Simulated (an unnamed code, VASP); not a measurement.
## ZnS in two plane-wave programs

One calculation is typed for both programs; each brings its own data sets. How far apart do they land? The structure shown comes from an earlier run, which isn't shown and may have moved the atoms alone.

Method: plane waves, with VASP 6.6.1 beside it; LDA, in the unnamed code.

## (1) The starting structure

The structure is cubic, space group F-43m (No. 216). Conventional cell: a = 5.295 Å, b = 5.295 Å, c = 5.295 Å, α = 90.00°, β = 90.00°, γ = 90.00°. Zn has 4 S at 2.29 Å nearest. Nearest to S lie 4 Zn at 2.29 Å. Farther neighbours and most contacts between anions are not listed.

## (2) the unnamed code: elastic constants, LDA

Unnamed-code runs on norm-conserving files, of PseudoDojo where its log says so.

Elastic constants are differences of stresses under small strains, so they test the stress and the mesh.

input.yaml

```yaml
crystal:
  lattice:
    - [-2.6475848952, 0.0, 2.6475848952]
    - [0.0, 2.6475848952, 2.6475848952]
    - [-2.6475848952, 2.6475848952, 0.0]
  atoms:
    - { symbol: Zn, position: [0.25, 0.25, 0.25] }
    - { symbol: S, position: [0.0, 0.0, 0.0] }
kpoints:
  mp_grid: { grid: [12, 12, 12] }
hamiltonian:
  xc: lda
  pseudopotentials: { kind: nc, accuracy: standard }
scf:
  occupations: { method: fixed }
output:
  forces: true
  stress: true
  eigenvalues: true
basis:
  ecutwfc: 1387.781
elastic:
  mode: relaxed_ion
```

Command:

```bash
> dft run input.yaml --threads 8 --pin off --max-ram 16384MiB --backend cpu --events-out ev --progress --plain --runs-dir out
```

Output:

```text
Engine: dft, x86_64-unknown-linux-gnu
Pseudopotentials: kind: nc
Pseudopotential: Zn, nc, valence charge 20, recommended cutoff 1142.878222 eV (normal), Zn.nc.paw (PseudoDojo's, or run here from an input of PseudoDojo's; its table is named by hamiltonian.pseudopotentials.accuracy)
Pseudopotential: S, nc, valence charge 6, recommended cutoff 734.707429 eV (normal), S.nc.paw (PseudoDojo's, or run here from an input of PseudoDojo's; its table is named by hamiltonian.pseudopotentials.accuracy)
Functional definition: SPW92
  exchange = slater_x
  correlation = pw_c
Crystal: 2 atoms, lattice volume = 37.118 Å³
Basis set: ecut = 1387.781 eV, 4285 PW (Γ)
Bands: 17, of which v1, the nominal top of the filled ones, is band 13 counted from 1 (12 counted from 0)
Symmetry: 24 space group operations
Space group: F-43m (ITA 216), of the structure as read, at distance tolerance 3.3e-5 Å
k-points: 72 of 1728 (time reversal used)
Non-local potential: Zn, projectors of the file, l = 0: 2, l = 1: 2, l = 2: 2
Non-local potential: S, projectors of the file, l = 0: 2, l = 1: 2, l = 2: 2
Initial density: superposition of atomic densities (chi_scale 0.1, normalization cell, long waves kept (reshape's long-wave potential 0.00 eV rms))
Initial wavefunctions: pseudopotential atomic-orbital guess
Functional: x = slater, c = lda
SCF iter   1: F=—  HF=-5987.748514 eV  |F-HF|=—  |Δ(HF+E_count)|=         —  Δρ=4.72e-2  dr2=4.15e-1  ethr=3.10e-3  ⟨swp⟩=5.1  Hψ=5614  notcnv=0  defer=126
preconditioner: auto → none  [insulator: Δε(μ)=2.326 eV  Ē_g=12.870 eV  n_scr=14 (ndim 8)  ℏωp=25.9 eV  f_vac=0.017  ε∞_Penn≈5.0]
SCF iter   2: F=—  HF=-5987.631169 eV  |F-HF|=—  |Δ(HF+E_count)|=   1.17e-1  Δρ=1.62e-2  dr2=4.79e-2  ethr=1.60e-3  ⟨swp⟩=2.2  Hψ=2532  notcnv=0  defer=135
SCF iter   3: F=—  HF=-5987.619669 eV  |F-HF|=—  |Δ(HF+E_count)|=   1.15e-2  Δρ=7.73e-3  dr2=9.34e-3  ethr=1.84e-4  ⟨swp⟩=2.9  Hψ=2195  notcnv=0  defer=138
SCF iter   4: F=—  HF=-5987.617337 eV  |F-HF|=—  |Δ(HF+E_count)|=   2.33e-3  Δρ=1.05e-3  dr2=3.09e-4  ethr=3.59e-5  ⟨swp⟩=3.2  Hψ=2652  notcnv=0  defer=141
SCF iter   5: F=—  HF=-5987.617270 eV  |F-HF|=—  |Δ(HF+E_count)|=   6.70e-5  Δρ=2.57e-4  dr2=7.50e-6  ethr=1.19e-6  ⟨swp⟩=2.2  Hψ=1679  notcnv=0  defer=138
SCF iter   6: F=—  HF=-5987.617269 eV  |F-HF|=—  |Δ(HF+E_count)|=   1.24e-6  Δρ=2.90e-5  dr2=1.12e-7  ethr=2.89e-8  ⟨swp⟩=2.4  Hψ=1935  notcnv=0  defer=134
SCF iter   7: F=—  HF=-5987.617136 eV  |F-HF|=—  |Δ(HF+E_count)|=   1.33e-4  Δρ=4.44e-6  dr2=2.90e-9  ethr=4.30e-10  ⟨swp⟩=2.5  Hψ=2121  notcnv=0  defer=2
SCF iter   8: F=—  HF=-5987.617136 eV  |F-HF|=—  |Δ(HF+E_count)|=  8.40e-10  Δρ=2.96e-7  dr2=7.22e-12  ethr=1.12e-11  ⟨swp⟩=2.4  Hψ=2039  notcnv=0  defer=2
SCF iter   9: F=—  HF=-5987.617136 eV  |F-HF|=—  |Δ(HF+E_count)|=  3.64e-12  Δρ=3.13e-8  dr2=1.16e-13  ethr=2.78e-14 (applied; sched 1.00e-12)  ⟨swp⟩=2.1  Hψ=2114  notcnv=0  defer=2
SCF iter  10: F=-5987.617136 eV  HF=-5987.617136 eV  |F-HF|=1.82e-12  |Δ(HF+E_count)|=  1.82e-12  Δρ=1.85e-9  dr2=1.06e-15  ethr=1.00e-12  ⟨swp⟩=6.6  Hψ=5909  notcnv=0
SCF 1 converged in 10 iterations: F = -5987.617136 eV  dr2 = 1.06e-15
Crystal: 2 atoms, lattice volume = 36.969 Å³
Symmetry: 8 space group operations
k-points: 163 of 1728 (time reversal used)
Initial density: handed on by an earlier stage of this run
Initial wavefunctions: those handed on with the density
iter 1 solved again at ethr=1.12e-7 eV; its pass at ethr=3.10e-3 eV (dr2=2.91e-5 eV) is discarded
SCF iter   1: F=—  HF=-5987.616972 eV  |F-HF|=—  |Δ(HF+E_count)|=         —  Δρ=2.86e-4  dr2=2.14e-5  ethr=1.12e-7  ⟨swp⟩=3.0  Hψ=17073  notcnv=0  defer=323
preconditioner: auto → none  [insulator: Δε(μ)=2.139 eV  Ē_g=12.452 eV  n_scr=14 (ndim 8)  ℏωp=25.9 eV  f_vac=0.073  ε∞_Penn≈5.3]
SCF iter   2: F=—  HF=-5987.616959 eV  |F-HF|=—  |Δ(HF+E_count)|=   1.28e-5  Δρ=1.23e-4  dr2=2.95e-6  ethr=8.24e-8  ⟨swp⟩=2.2  Hψ=3545  notcnv=0  defer=44
SCF iter   3: F=—  HF=-5987.616919 eV  |F-HF|=—  |Δ(HF+E_count)|=   4.00e-5  Δρ=4.66e-5  dr2=4.50e-7  ethr=1.14e-8  ⟨swp⟩=2.1  Hψ=4117  notcnv=0  defer=7
SCF iter   4: F=—  HF=-5987.616919 eV  |F-HF|=—  |Δ(HF+E_count)|=   8.77e-8  Δρ=1.30e-5  dr2=1.94e-8  ethr=1.73e-9  ⟨swp⟩=2.0  Hψ=4095  notcnv=0  defer=7
SCF iter   5: F=—  HF=-5987.616919 eV  |F-HF|=—  |Δ(HF+E_count)|=   2.45e-9  Δρ=3.36e-6  dr2=1.57e-9  ethr=7.47e-11  ⟨swp⟩=2.0  Hψ=4627  notcnv=0  defer=7
SCF iter   6: F=—  HF=-5987.616919 eV  |F-HF|=—  |Δ(HF+E_count)|=  3.64e-12  Δρ=4.60e-7  dr2=2.86e-11  ethr=6.05e-12  ⟨swp⟩=2.5  Hψ=4253  notcnv=0  defer=7
SCF iter   7: F=—  HF=-5987.616919 eV  |F-HF|=—  |Δ(HF+E_count)|=  2.73e-12  Δρ=4.79e-8  dr2=3.67e-13  ethr=1.10e-13 (applied; sched 1.00e-12)  ⟨swp⟩=2.6  Hψ=4945  notcnv=0  defer=7
SCF iter   8: F=-5987.616919 eV  HF=-5987.616919 eV  |F-HF|=3.64e-12  |Δ(HF+E_count)|=  9.09e-13  Δρ=6.17e-9  dr2=8.19e-15  ethr=1.00e-12  ⟨swp⟩=5.0  Hψ=9688  notcnv=0
[...]
SCF iter   7: F=-5987.617112 eV  HF=-5987.617112 eV  |F-HF|=5.46e-12  |Δ(HF+E_count)|=    0.00e0  Δρ=2.89e-8  dr2=8.23e-14  ethr=1.00e-12  ⟨swp⟩=4.0  Hψ=22589  notcnv=0
SCF 14 converged in 7 iterations: F = -5987.617112 eV  dr2 = 8.23e-14
relax step   2: F+E_penalty+E_count = -5987.61711222 eV  Δ(F+E_penalty+E_count) = -1.354e-5 eV  max|allowed force component| = 1.177e-9 eV/Å  Δτ_max = 0.0010 Å  (7 SCF iters, accepted)
[...]
relax step   1: F+E_penalty+E_count = -5987.61698574 eV  Δ(F+E_penalty+E_count) = +0.000e0 eV  max|allowed force component| = 2.702e-2 eV/Å  Δτ_max = 0.0000 Å  (9 SCF iters, accepted)
[...]
relax step   2: F+E_penalty+E_count = -5987.61703990 eV  Δ(F+E_penalty+E_count) = -5.415e-5 eV  max|allowed force component| = 1.784e-6 eV/Å  Δτ_max = 0.0020 Å  (8 SCF iters, accepted)
iter 1 solved again at ethr=1.00e-12 eV; its pass at ethr=3.10e-3 eV (dr2=8.33e-12 eV) is discarded
SCF iter   1: F=—  HF=-5987.617040 eV  |F-HF|=—  |Δ(HF+E_count)|=         —  Δρ=1.14e-8  dr2=1.94e-14  ethr=1.00e-12  ⟨swp⟩=2.0  Hψ=23941  notcnv=0  defer=5
SCF iter   2: F=-5987.617040 eV  HF=-5987.617040 eV  |F-HF|=9.09e-13  |Δ(HF+E_count)|=  9.09e-13  Δρ=4.36e-9  dr2=1.92e-15  ethr=1.00e-12  ⟨swp⟩=5.7  Hψ=17388  notcnv=0
SCF 18 converged in 2 iterations: F = -5987.617040 eV  dr2 = 1.92e-15
SCF converged after 10 iterations
Free energy (F): -5987.617136 eV
Harris-Foulkes:  -5987.617136 eV  (|F-HF|=1.82e-12)
Internal energy: -5987.617136 eV  (E = F + TS)
E sigma→0 (E₀):  -5987.617136 eV
Fermi energy:    7.947464 eV
--- Per-component energies (eV) ---
  E_band       = -620.425070
  E_kinetic    = 2614.976881
  E_local      = -6131.751974  (includes V_loc(G=0)·N_el)
  E_nonlocal   = -1266.271701
  E_hartree    = 2464.896397
  E_xc         = -689.740583
  E_vxc        = -767.171068  (∫ρ·V_xc dr)
  E_ewald      = -2979.726155
  E_smearing   = -0.000000  (= −TS)
  E_closure    = 0.000000  (closes the sum)
  Σ components = -5987.617136   (vs F -5987.617136, Δ=0.00e0)
--- Forces (eV/Å), atoms counted from 1 ---
  atom   1  Zn     0.00000000     0.00000000     0.00000000
  atom   2  S     -0.00000000    -0.00000000     0.00000000
  max |Σ_I F_I| component: 5.55e-17 eV/Å
--- Stress (GPa, compression-positive) ---
       -0.000145      -0.000000       0.000000
       -0.000000      -0.000145       0.000000
        0.000000       0.000000      -0.000145
  P = ⅓ Tr σ = -0.0001 GPa (-0.001 kbar)
--- Band table (eV; the first three rows and the last of 72) ---
  k-point 0: bands = [... 9 lower, 1.7721, 7.9475, 7.9475, 7.9475, 10.0767, 14.1232, 14.1232, 14.1232]
  k-point 1: bands = [... 9 lower, 1.7709, 7.3110, 7.8693, 7.8693, 10.5644, 14.0603, 14.2556, 14.2556]
  k-point 2: bands = [... 9 lower, 1.7695, 6.1334, 7.6689, 7.6689, 11.1911, 14.1730, 14.5574, 14.5574]
  k-point 71: bands = [... 9 lower, 2.2468, 2.9722, 4.8386, 4.9366, 13.4564, 14.1069, 15.7415, 15.9136]
--- Elastic constants: 2 strain directions × 4 members + reference (group order 24) ---
  dense FFT box of the reference and of every strained cell: 48×48×48
  strains applied: 11, 23; error gains: componentwise 1.00 (the most a stress slope's error grows in a printed constant), spectral 1.73 (1 for all six strains in a standard setting)
  C = ∂σ_k/∂η_j (tension-positive GPa; Voigt order 11 22 33 23 13 12):
       116.830     71.451     71.451     -0.000      0.000      0.000
        71.451    116.830     71.451     -0.000      0.000      0.000
        71.451     71.451    116.830     -0.000      0.000     -0.000
         0.000      0.000     -0.000     52.026     -0.000      0.000
         0.000      0.000     -0.000      0.000     52.026     -0.000
        -0.000      0.000      0.000      0.000     -0.000     52.026
  reference stress σ⁰ (GPa):      0.000      0.000      0.000     -0.000     -0.000      0.000
  C* (energy form; C + prestress term) asymmetry max|C*_kj − C*_jk| = 2.842e-14 GPa — a small one proves nothing (zero by symmetry where the batch's group is 432, −43m or m−3m); a large one is finite-difference/SCF noise where every solve meets its electron count
  moduli (Voigt/Reuss/Hill, GPa): K = 86.58/86.58/86.58   G = 40.29/34.29/37.29   E = 97.83   ν = 0.312
  mechanically stable: yes (min eigenvalue of sym C = 45.38 GPa)
  strain η (Voigt 11):  stress-route row diagonal C_11 = 116.83 GPa, energy-path curvature d²(F+E_count+ΔE)/dδ²/Ω₀ = 116.83 GPa
    cells at ±δ against ±2δ: C31 71.45 and 71.46 GPa, apart by 0.00 % of the column's largest entry
         δ    σ_11 (GPa)             F (eV)   n_scf  n_hpsi   n_pw
    -4.000e-3      -0.4694       -5987.6169193       8   53809   4369   relax 0 steps, max|allowed force component| 4.23e-16 eV/Å
    -2.000e-3      -0.2341       -5987.6170822       2   31791   4381   relax 0 steps, max|allowed force component| 4.86e-17 eV/Å
     2.000e-3       0.2333       -5987.6170822       2   29240   4397   relax 0 steps, max|allowed force component| 5.55e-17 eV/Å
     4.000e-3       0.4653       -5987.6169203       6   46082   4401   relax 0 steps, max|allowed force component| 4.27e-16 eV/Å
  strain η (Voigt 23):  stress-route row diagonal C_44 = 52.03 GPa, energy-path curvature d²(F+E_count+ΔE)/dδ²/Ω₀ = 52.03 GPa
    cells at ±δ against ±2δ: C44 52.03 and 52.03 GPa, apart by 0.00 % of the column's largest entry
         δ    σ_23 (GPa)             F (eV)   n_scf  n_hpsi   n_pw
    -4.000e-3      -0.2081       -5987.6170399       2   43875   4387   relax 3 steps, max|allowed force component| 7.13e-7 eV/Å
    -2.000e-3      -0.1041       -5987.6171122       2   44388   4389   relax 2 steps, max|allowed force component| 6.31e-7 eV/Å
     2.000e-3       0.1041       -5987.6171122       2   44512   4389   relax 2 steps, max|allowed force component| 1.18e-9 eV/Å
     4.000e-3       0.2081       -5987.6170399       2   43794   4387   relax 2 steps, max|allowed force component| 1.78e-6 eV/Å
```

Run time: 1.9 min. Hardware: 8 threads of Intel Xeon Platinum 8375C at 2.90GHz (Ice Lake), shared host; peak memory 1.2 GiB.

Reading the cycles: dr2 is the Hartree energy of the density residual (eV), the measure of convergence; HF is the Harris–Foulkes estimate of the energy, which meets the free energy F at convergence.

[end of part 1 of 2]

[Lines on the potential files, build, host, timing and source positions are cut from VASP's logs without a mark.]

[Logs are printed without paths, hosts, clocks, repeated set-up lines and the standing remarks that a program may print on its own settings, such as how far it seeks lower states.]

[Hosts, paths, dates, database ids (printed as entryN), source tags and the programs' standing remarks are cut or masked in the printed files.]

[VASP runs that did not converge can be left out without a line of their own.]
